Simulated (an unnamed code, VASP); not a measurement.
## Y11Al5Si14O52 (amorphous 64SiO2-25Y2O3-11Al2O3 (mol %)) in two plane-wave programs

One calculation is typed for both programs; each brings its own data sets. How far apart do they land? Of the first pair: The structure shown is the start of the unnamed-code relaxation below; VASP solves that cell, so the two are compared at the walk's first step.

Method: plane waves, with VASP 6.6.1 beside it; PBE, in the unnamed code.

## (1) Starting point

The cell holds 164 atoms: 28 Si, 22 Y, 10 Al and 104 O. Cell: a = 12.631 Å, b = 12.824 Å, c = 13.042 Å, α = 90.1°, β = 92.0°, γ = 90.6°. As first built, before any earlier steps moved the atoms or strained the cell (in the runner's words): 164 atoms (28 Si, 22 Er, 10 Al, 104 O) placed at random at 4.5 g/cm^3, melted at 5000 K for 10 ps at fixed volume with the Morse and Coulomb pair potential with partial charges (Pedone, Malavasi, Menziani, Cormack and Segre, J. Phys. Chem. B 110, 11780 (2006)). Quenched from 5000 K to 300 K at 300 K/ps and fixed volume, held 10 ps at zero pressure, then minimised at fixed cell. Then Er was replaced by Y and the cell scaled by 1.01 (the potential has no terms for the new elements, so the cell is a start for a DFT relaxation).

## (2) the unnamed code: relaxation, PBE

The unnamed code runs on its PAW soft_1 files.

The two programs are compared at the cell with which this relaxation starts, whose forces are those of its first step.

Input file input.yaml:

```yaml
crystal:
  lattice:
    - [12.62896, -0.06912, -0.22229]
    - [-0.06912, 12.82359, -0.01173]
    - [-0.22229, -0.01173, 13.0399]
  atoms:
    - { symbol: Si, position: [0.47864, 0.7139, 0.30914] }
    - { symbol: Si, position: [0.35384, 0.51487, 0.25293] }
    - { symbol: Si, position: [0.56698, 0.28625, 0.83759] }
    - { symbol: Si, position: [0.52941, 0.5762, 0.48643] }
    - { symbol: Si, position: [0.30363, 0.54322, 0.02061] }
    - { symbol: Si, position: [0.00887, 0.90419, 0.44615] }
    - { symbol: Si, position: [0.45835, 0.09044, 0.93883] }
    - { symbol: Si, position: [0.74225, 0.95088, 0.88113] }
    - { symbol: Si, position: [0.75551, 0.76281, 0.75745] }
    - { symbol: Si, position: [0.32303, 0.25225, 0.47836] }
    - { symbol: Si, position: [0.77111, 0.16639, 0.8155] }
    - { symbol: Si, position: [0.48333, 0.12833, 0.44734] }
    - { symbol: Si, position: [0.30362, 0.49121, 0.51975] }
    - { symbol: Si, position: [0.20912, 0.79518, 0.23938] }
    - { symbol: Si, position: [0.80039, 0.45846, 0.69665] }
    - { symbol: Si, position: [0.17788, 0.6045, 0.36839] }
    - { symbol: Si, position: [0.47115, 0.93845, 0.32986] }
    - { symbol: Si, position: [0.00436, 0.33844, 0.53341] }
    - { symbol: Si, position: [0.88794, 0.66915, 0.60475] }
    - { symbol: Si, position: [0.87523, 0.72613, 0.37232] }
    - { symbol: Si, position: [0.63473, 0.62978, 0.06034] }
    - { symbol: Si, position: [0.27111, 0.24816, 0.09192] }
    - { symbol: Si, position: [0.29241, 0.71693, 0.77342] }
    - { symbol: Si, position: [0.76136, 0.31634, 0.20404] }
    - { symbol: Si, position: [0.30522, 0.19572, 0.70459] }
    - { symbol: Si, position: [0.88192, 0.28772, 0.00038] }
    - { symbol: Si, position: [0.80667, 0.99573, 0.45637] }
    - { symbol: Si, position: [0.4412, 0.00861, 0.73284] }
    - { symbol: "Y", position: [0.54795, 0.32794, 0.34363] }
    - { symbol: "Y", position: [0.70704, 0.58995, 0.27262] }
    - { symbol: "Y", position: [0.01781, 0.13789, 0.71062] }
    - { symbol: "Y", position: [0.49021, 0.40305, 0.07438] }
    - { symbol: "Y", position: [0.08791, 0.10796, 0.04831] }
    - { symbol: "Y", position: [0.93497, 0.47987, 0.33924] }
    - { symbol: "Y", position: [0.89988, 0.56195, 0.90743] }
    - { symbol: "Y", position: [0.21587, 0.97069, 0.84472] }
    - { symbol: "Y", position: [0.18755, 0.7638, 0.01183] }
    - { symbol: "Y", position: [0.58663, 0.28527, 0.6064] }
    - { symbol: "Y", position: [0.33019, 0.97702, 0.10278] }
    - { symbol: "Y", position: [0.93462, 0.09036, 0.28016] }
    - { symbol: "Y", position: [0.95447, 0.71341, 0.13389] }
    - { symbol: "Y", position: [0.71457, 0.85833, 0.22176] }
    - { symbol: "Y", position: [0.20636, 0.06579, 0.3252] }
    - { symbol: "Y", position: [0.05752, 0.42639, 0.06911] }
    - { symbol: "Y", position: [0.37206, 0.44963, 0.7879] }
    - { symbol: "Y", position: [0.95374, 0.8461, 0.85883] }
    - { symbol: "Y", position: [0.51215, 0.82664, 0.89446] }
    - { symbol: "Y", position: [0.59964, 0.09932, 0.18264] }
    - { symbol: "Y", position: [0.1362, 0.56843, 0.6788] }
    - { symbol: "Y", position: [0.13791, 0.323, 0.29689] }
    - { symbol: Al, position: [0.84862, 0.97205, 0.0819] }
    - { symbol: Al, position: [0.72585, 0.43342, 0.4884] }
    - { symbol: Al, position: [0.17841, 0.21507, 0.85502] }
    - { symbol: Al, position: [0.63488, 0.50725, 0.86377] }
    - { symbol: Al, position: [0.53126, 0.65896, 0.71443] }
    - { symbol: Al, position: [0.4306, 0.74791, 0.0936] }
    - { symbol: Al, position: [0.80644, 0.2442, 0.42891] }
    - { symbol: Al, position: [0.58907, 0.99364, 0.55416] }
    - { symbol: Al, position: [0.09662, 0.81109, 0.64823] }
    - { symbol: Al, position: [0.00901, 0.39066, 0.75151] }
    - { symbol: O, position: [0.18622, 0.93531, 0.01105] }
    - { symbol: O, position: [0.83205, 0.12023, 0.46164] }
    - { symbol: O, position: [0.58991, 0.53585, 0.13224] }
    - { symbol: O, position: [0.65984, 0.88541, 0.93977] }
    - { symbol: O, position: [0.28685, 0.24764, 0.5962] }
    - { symbol: O, position: [0.43842, 0.42836, 0.2793] }
    - { symbol: O, position: [0.85514, 0.95903, 0.94636] }
    - { symbol: O, position: [0.01191, 0.40852, 0.21889] }
    - { symbol: O, position: [0.20918, 0.7335, 0.67513] }
    - { symbol: O, position: [0.53932, 0.69995, 0.01273] }
    - { symbol: O, position: [0.41535, 0.13101, 0.70789] }
    - { symbol: O, position: [0.57434, 0.13003, 0.54379] }
    - { symbol: O, position: [0.73307, 0.01924, 0.13392] }
    - { symbol: O, position: [0.87639, 0.36834, 0.73092] }
    - { symbol: O, position: [0.24709, 0.22538, 0.38002] }
    - { symbol: O, position: [0.37788, 0.99952, 0.27371] }
    - { symbol: O, position: [0.4235, 0.86303, 0.02158] }
    - { symbol: O, position: [0.04881, 0.00457, 0.38529] }
    - { symbol: O, position: [0.51, 0.20204, 0.90591] }
    - { symbol: O, position: [0.25586, 0.79391, 0.86096] }
    - { symbol: O, position: [0.56006, 0.63431, 0.58981] }
    - { symbol: O, position: [0.07107, 0.28019, 0.79354] }
    - { symbol: O, position: [0.52749, 0.74602, 0.20308] }
    - { symbol: O, position: [0.85993, 0.55075, 0.6356] }
    - { symbol: O, position: [0.52632, 0.54538, 0.78745] }
    - { symbol: O, position: [0.96492, 0.81577, 0.36318] }
    - { symbol: O, position: [0.84242, 0.71233, 0.83492] }
    - { symbol: O, position: [0.70874, 0.95849, 0.51931] }
    - { symbol: O, position: [0.46, 0.27119, 0.47879] }
    - { symbol: O, position: [0.53025, 0.96083, 0.66404] }
    - { symbol: O, position: [0.39481, 0.2728, 0.09454] }
    - { symbol: O, position: [0.03368, 0.51381, 0.80251] }
    - { symbol: O, position: [0.24609, 0.13021, 0.13831] }
    - { symbol: O, position: [0.20607, 0.12408, 0.73718] }
    - { symbol: O, position: [0.80334, 0.97457, 0.33488] }
    - { symbol: O, position: [0.90754, 0.93857, 0.51101] }
    - { symbol: O, position: [0.57297, 0.95063, 0.26062] }
    - { symbol: O, position: [0.38012, 0.47083, 0.95304] }
    - { symbol: O, position: [0.77502, 0.43455, 0.23541] }
    - { symbol: O, position: [0.07022, 0.89561, 0.74988] }
    - { symbol: O, position: [0.58498, 0.46531, 0.46846] }
    - { symbol: O, position: [0.89513, 0.6783, 0.48488] }
    - { symbol: O, position: [0.09425, 0.09719, 0.88203] }
    - { symbol: O, position: [0.63479, 0.2829, 0.20055] }
    - { symbol: O, position: [0.71937, 0.69013, 0.13416] }
    - { symbol: O, position: [0.18772, 0.91412, 0.2582] }
    - { symbol: O, position: [0.82111, 0.2424, 0.29332] }
    - { symbol: O, position: [0.00477, 0.69995, 0.65419] }
    - { symbol: O, position: [0.3124, 0.79878, 0.16486] }
    - { symbol: O, position: [0.02056, 0.75865, 0.97065] }
    - { symbol: O, position: [0.95868, 0.57166, 0.05606] }
    - { symbol: O, position: [0.77951, 0.8871, 0.77905] }
    - { symbol: O, position: [0.88319, 0.64187, 0.27848] }
    - { symbol: O, position: [0.33351, 0.07462, 0.93475] }
    - { symbol: O, position: [0.74978, 0.50623, 0.79594] }
    - { symbol: O, position: [0.30034, 0.38246, 0.46394] }
    - { symbol: O, position: [0.40541, 0.55562, 0.48398] }
    - { symbol: O, position: [0.44655, 0.81912, 0.36512] }
    - { symbol: O, position: [0.99596, 0.2502, 0.0386] }
    - { symbol: O, position: [0.50184, 0.99247, 0.44177] }
    - { symbol: O, position: [0.90576, 0.40156, 0.95847] }
    - { symbol: O, position: [0.33825, 0.94157, 0.73855] }
    - { symbol: O, position: [0.55935, 0.64589, 0.38402] }
    - { symbol: O, position: [0.68536, 0.3022, 0.45238] }
    - { symbol: O, position: [0.7538, 0.75658, 0.349] }
    - { symbol: O, position: [0.29276, 0.48263, 0.64066] }
    - { symbol: O, position: [0.05264, 0.37492, 0.42847] }
    - { symbol: O, position: [0.80259, 0.28471, 0.09507] }
    - { symbol: O, position: [0.38927, 0.63134, 0.27868] }
    - { symbol: O, position: [0.20878, 0.57132, 0.48766] }
    - { symbol: O, position: [0.66931, 0.24145, 0.77586] }
    - { symbol: O, position: [0.63284, 0.73653, 0.77095] }
    - { symbol: O, position: [0.04594, 0.42094, 0.62235] }
    - { symbol: O, position: [0.7946, 0.74137, 0.64384] }
    - { symbol: O, position: [0.21947, 0.72006, 0.33986] }
    - { symbol: O, position: [0.33678, 0.66393, 0.02415] }
    - { symbol: O, position: [0.5291, 0.15987, 0.3367] }
    - { symbol: O, position: [0.87532, 0.34725, 0.49373] }
    - { symbol: O, position: [0.26776, 0.59541, 0.79801] }
    - { symbol: O, position: [0.50066, 0.33253, 0.7404] }
    - { symbol: O, position: [0.09349, 0.86116, 0.52788] }
    - { symbol: O, position: [0.18081, 0.53164, 0.00993] }
    - { symbol: O, position: [0.07992, 0.16624, 0.26416] }
    - { symbol: O, position: [0.95506, 0.04444, 0.12507] }
    - { symbol: O, position: [0.70851, 0.41376, 0.62015] }
    - { symbol: O, position: [0.0573, 0.59071, 0.35518] }
    - { symbol: O, position: [0.4961, 0.06771, 0.05487] }
    - { symbol: O, position: [0.69078, 0.57767, 0.96402] }
    - { symbol: O, position: [0.85415, 0.14026, 0.73369] }
    - { symbol: O, position: [0.59252, 0.38395, 0.91427] }
    - { symbol: O, position: [0.23719, 0.51194, 0.29987] }
    - { symbol: O, position: [0.70627, 0.06413, 0.84828] }
    - { symbol: O, position: [0.77752, 0.52186, 0.41085] }
    - { symbol: O, position: [0.20726, 0.24507, 0.98197] }
    - { symbol: O, position: [0.02197, 0.22459, 0.57602] }
    - { symbol: O, position: [0.1192, 0.74185, 0.16497] }
    - { symbol: O, position: [0.4975, 0.00691, 0.85117] }
    - { symbol: O, position: [0.29487, 0.28386, 0.79396] }
    - { symbol: O, position: [0.42003, 0.72892, 0.75591] }
    - { symbol: O, position: [0.82052, 0.21603, 0.91753] }
    - { symbol: O, position: [0.35161, 0.5002, 0.13069] }
    - { symbol: O, position: [0.20549, 0.33564, 0.14946] }
    - { symbol: O, position: [0.85724, 0.85044, 0.13524] }
    - { symbol: O, position: [0.36029, 0.11822, 0.47173] }
kpoints:
  mp_grid: { grid: [1, 1, 1] }
hamiltonian:
  xc: pbe
  pseudopotentials: { kind: paw, paw: { folder: soft_1 } }
scf:
  occupations: { method: fixed }
output:
  forces: true
  eigenvalues: true
  stress: true
relax:
  f_tol: 0.05
  max_steps: 70
```

The run is started by

```bash
$ dft run input.yaml --threads 4 --pin off --max-ram 8192MiB --backend cpu --events-out ev --progress --plain --runs-dir out
```

Numbers of over 12 decimals in the logs are rounded to 6 here.

What it wrote:

```text
Warning: output.stress: scf.convergence.dr2_threshold = 1e-7 eV (the SCF's general default) is looser than the 1.08e-8 eV advised for a printed stress (1e-10 eV for each atom of the cell: 164, of which 108 are counted). What an SCF threshold leaves in a stress goes as its square root, and in the free energy as the threshold itself, and one threshold admits the most on a small cell: [figures from the program's tests c [...]
Engine: dft, x86_64-unknown-linux-gnu
Pseudopotentials: kind: paw
Pseudopotential: Si, paw, valence charge 4, recommended cutoff 420 eV (normal), soft_1/Si.paw
Pseudopotential: Y, paw, valence charge 11, recommended cutoff 420 eV (normal), soft_1/Y.paw
Pseudopotential: Al, paw, valence charge 3, recommended cutoff 420 eV (normal), soft_1/Al.paw
Pseudopotential: O, paw, valence charge 6, recommended cutoff 420 eV (normal), soft_1/O.paw
Functional definition: PBE
  parameter kappa = 0.804
  parameter beta = 0.066725
  exchange = pbe_x(kappa = kappa, mu = beta*pi^2/3)
  correlation = pbe_c(beta = beta)
Crystal: 164 atoms, lattice volume = 2111.096 Å³
Basis set: ecut = 420 eV, 41265 PW (Γ), exchange–correlation on 180×180×180 points (8 copies of the dense FFT grid, shifted against one another)
Bands: 668, of which v1, the nominal top of the filled ones, is band 504 counted from 1 (503 counted from 0)
Symmetry: 1 space group operations
Space group: P1 (ITA 1), of the structure as read, at distance tolerance 1.3e-4 Å
k-points: 1
Non-local potential: Si, projectors of the file, l = 0: 2, l = 1: 2, l = 2: 1
Non-local potential: Y, projectors of the file, l = 0: 3, l = 1: 2, l = 2: 2, l = 3: 1
Non-local potential: Al, projectors of the file, l = 0: 2, l = 1: 2, l = 2: 1
Non-local potential: O, projectors of the file, l = 0: 2, l = 1: 2, l = 2: 1
PAW form: soft (Blöchl's): semilocal exchange-correlation on the pseudo side does not see the compensation charge
PAW one-centre angular grid: Si, 110 points (default); XC on 64 Gauss nodes
PAW one-centre angular grid: Y, 590 points (default); XC on 64 Gauss nodes
PAW one-centre angular grid: Al, 110 points (default); XC on 64 Gauss nodes
PAW one-centre angular grid: O, 110 points (default); XC on 64 Gauss nodes
Initial density: superposition of atomic densities (chi_scale 0.1, normalization cell, long waves 73 % of neutral atoms (reshape's long-wave potential 1.73 eV rms, cloud 2.56 Å wide))
Initial wavefunctions: pseudopotential atomic-orbital guess
Functional: x = pbe(κ = 0.804, μ = 0.219515), c = pbe(β = 0.066725)
SCF iter   1: F=—  HF=-167170.642887 eV  |F-HF|=—  |Δ(HF+E_count)|=         —  Δρ=9.56e-2  dr2=2.56e2  ethr=3.10e-3  ⟨swp⟩=5.0  Hψ=2213  notcnv=0  defer=162
preconditioner: auto → Resta (q_TF=auto, 2.412 Å⁻¹)  ε∞=3.5  [insulator: Δε(μ)=2.433 eV  Ē_g=15.810 eV  n_scr=480 (ndim 8)  ℏωp=25.1 eV  f_vac=0.031  ε∞_Penn≈3.5]
SCF iter   2: F=—  HF=-167105.877063 eV  |F-HF|=—  |Δ(HF+E_count)|=    6.48e1  Δρ=4.13e-2  dr2=4.69e1  ethr=3.10e-3  ⟨swp⟩=3.0  Hψ=1259  notcnv=0  defer=160
SCF iter   3: F=—  HF=-167095.166054 eV  |F-HF|=—  |Δ(HF+E_count)|=    1.07e1  Δρ=1.74e-2  dr2=1.01e1  ethr=3.10e-3  ⟨swp⟩=4.0  Hψ=1288  notcnv=0  defer=158
SCF iter   4: F=—  HF=-167093.503193 eV  |F-HF|=—  |Δ(HF+E_count)|=    1.66e0  Δρ=6.88e-3  dr2=8.98e-1  ethr=1.00e-3  ⟨swp⟩=4.0  Hψ=845  notcnv=0  defer=162
SCF iter   5: F=—  HF=-167093.637986 eV  |F-HF|=—  |Δ(HF+E_count)|=   1.35e-1  Δρ=3.97e-3  dr2=3.03e-1  ethr=8.90e-5  ⟨swp⟩=2.0  Hψ=1102  notcnv=0  defer=161
SCF iter   6: F=—  HF=-167093.658963 eV  |F-HF|=—  |Δ(HF+E_count)|=   2.10e-2  Δρ=9.75e-4  dr2=2.10e-2  ethr=3.00e-5  ⟨swp⟩=3.0  Hψ=835  notcnv=0  defer=162
SCF iter   7: F=—  HF=-167093.681902 eV  |F-HF|=—  |Δ(HF+E_count)|=   2.29e-2  Δρ=7.09e-4  dr2=9.03e-3  ethr=2.08e-6  ⟨swp⟩=3.0  Hψ=1013  notcnv=0  defer=162
SCF iter   8: F=—  HF=-167093.683575 eV  |F-HF|=—  |Δ(HF+E_count)|=   1.67e-3  Δρ=1.46e-4  dr2=4.84e-4  ethr=8.96e-7  ⟨swp⟩=2.0  Hψ=838  notcnv=0  defer=162
[...]
- { symbol: Al, position: [0.594138, 0.988979, 0.558531] }
    - { symbol: Al, position: [0.099811, 0.812007, 0.643591] }
    - { symbol: Al, position: [-0.00127219, 0.388144, 0.780885] }
    - { symbol: O, position: [0.175075, 0.927613, 0.00663249] }
    - { symbol: O, position: [0.838336, 0.117784, 0.464702] }
    - { symbol: O, position: [0.589629, 0.533957, 0.131005] }
    - { symbol: O, position: [0.665904, 0.882047, 0.940970] }
    - { symbol: O, position: [0.282886, 0.253706, 0.591687] }
    - { symbol: O, position: [0.438450, 0.429704, 0.285427] }
    - { symbol: O, position: [0.861708, 0.963555, 0.943170] }
    - { symbol: O, position: [0.00634187, 0.400258, 0.228920] }
    - { symbol: O, position: [0.211125, 0.730318, 0.669109] }
    - { symbol: O, position: [0.544291, 0.700793, 0.00856445] }
    - { symbol: O, position: [0.418350, 0.132464, 0.701946] }
    - { symbol: O, position: [0.577574, 0.127256, 0.548048] }
    - { symbol: O, position: [0.731387, 0.019228, 0.129781] }
    - { symbol: O, position: [0.870943, 0.358497, 0.730236] }
    - { symbol: O, position: [0.276866, 0.230604, 0.357453] }
    - { symbol: O, position: [0.378737, 1.002454, 0.275689] }
    - { symbol: O, position: [0.421615, 0.864684, 0.015660] }
    - { symbol: O, position: [0.056188, 0.00212189, 0.383927] }
    - { symbol: O, position: [0.508300, 0.207667, 0.913600] }
    - { symbol: O, position: [0.250674, 0.793300, 0.857563] }
    - { symbol: O, position: [0.560617, 0.633361, 0.588127] }
    - { symbol: O, position: [0.069949, 0.274489, 0.798359] }
    - { symbol: O, position: [0.532398, 0.749716, 0.202083] }
    - { symbol: O, position: [0.866909, 0.548207, 0.634295] }
[...]
- { symbol: O, position: [0.494130, 0.010510, 0.853390] }
    - { symbol: O, position: [0.294486, 0.281291, 0.793589] }
    - { symbol: O, position: [0.419184, 0.727623, 0.753828] }
    - { symbol: O, position: [0.822997, 0.213307, 0.917093] }
    - { symbol: O, position: [0.353852, 0.493109, 0.127777] }
    - { symbol: O, position: [0.206451, 0.340416, 0.158066] }
    - { symbol: O, position: [0.860763, 0.846794, 0.131334] }
    - { symbol: O, position: [0.356816, 0.115687, 0.476663] }
```

Run time: 8.8 min. Hardware: 4 threads of Intel Xeon Platinum 8488C (Sapphire Rapids), shared host; peak memory 3.8 GiB.

In the SCF lines HF is the Harris–Foulkes energy and dr2 the Hartree energy of the density residual, in eV; the loop may stop once dr2 is under the threshold and the program's other checks hold. Hψ counts applications of the Hamiltonian.

(Part 1 of 2 ends here.)

[Lines on the potential files, build, host, timing and source positions are cut from VASP's logs without a mark.]

[Logs are printed without paths, hosts, clocks, repeated set-up lines and the standing remarks that a program may print on its own settings, such as how far it seeks lower states.]

[Hosts, paths, dates, database ids (printed as entryN), source tags and the programs' standing remarks are cut or masked in the printed files.]

[VASP runs that did not converge can be left out without a line of their own.]
